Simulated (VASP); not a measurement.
Wanted: the native input for a VASP 6.6.1 run.

| Property | Result |
| --- | --- |
| Task | relaxation of the atoms |
| Functional | PBE |
| Dispersion | dDsC |
| Potentials or basis | VASP PAW PBE potentials, release 64 (Ge_d, Zr_sv, S) |
| Cutoff | 520 eV |
| k mesh | 5 × 5 × 1 |
| Occupations | fermi-dirac, width 0.05 eV |
| Spin | no spin polarisation |
| Dipole correction | yes |
| Atoms held fixed (from 0) | [0, 1, 4, 6] |
| Further INCAR settings | ALGO = Normal; EDIFF = 1e-07; IBRION = 2; EDIFFG = -0.01; NSW = 40 |

The structure of ZrGe2S lies in POSCAR:

```
ZrGe2S
1.0
    3.6260000000      0.0000000000      0.0000000000
    0.0000000000      3.6260000000      0.0000000000
    0.0000000000      0.0000000000     23.0190000000
Ge Zr S
4 2 2
Selective dynamics
Direct
    0.0000000000      0.0000000000      0.3258178027  F F F
    0.5000000000      0.5000000000      0.3258178027  F F F
    0.0000000000      0.0000000000      0.6741821973  T T T
    0.5000000000      0.5000000000      0.6741821973  T T T
    0.0000000000      0.5000000000      0.4219663756  F F F
    0.5000000000      0.0000000000      0.5780336244  T T T
    0.5000000000      0.0000000000      0.4574995439  F F F
    0.0000000000      0.5000000000      0.5425004561  T T T
```

These files were run (other wordings do the same):

INCAR

```
SYSTEM = ZrGe2S
PREC = Accurate
ENCUT = 520
EDIFF = 1E-7
ISMEAR = -1
SIGMA = 0.05
LREAL = .FALSE.
LASPH = .TRUE.
NELM = 100
ALGO = Normal
ISIF = 2
LWAVE = .FALSE.
LCHARG = .FALSE.
LDIPOL = .TRUE.
IDIPOL = 3
DIPOL = 0.5 0.5 0.500
GGA = PE
IVDW = 4
IBRION = 2
NSW = 40
EDIFFG = -0.01
```

KPOINTS

```
Automatic mesh
0
G
  5 5 1
  0 0 0
```

Potentials or basis: VASP PAW PBE potentials, release 64 (Ge_d, Zr_sv, S).

Run with:

```sh
$ cat potpaw_PBE.64/Ge_d/POTCAR potpaw_PBE.64/Zr_sv/POTCAR potpaw_PBE.64/S/POTCAR > POTCAR
$ mpirun -np 1 vasp_std > vasp.out
```

Results of the run:

* Energy gained by relaxing: 16.0 meV/atom
* Ionic steps: 8
* Band gap on the k mesh: none (metal or under the smearing width)
* Hirshfeld charges: Ge -0.07, -0.06, -0.05; Zr +0.39, +0.40; S -0.27, -0.28 e
* Dispersion energy per atom: -0.198 eV

Run time: 7.4 min on 1 thread of Intel(R) Xeon(R) 6975P-C (Granite Rapids) (shared host), peak memory 0.44 GiB.
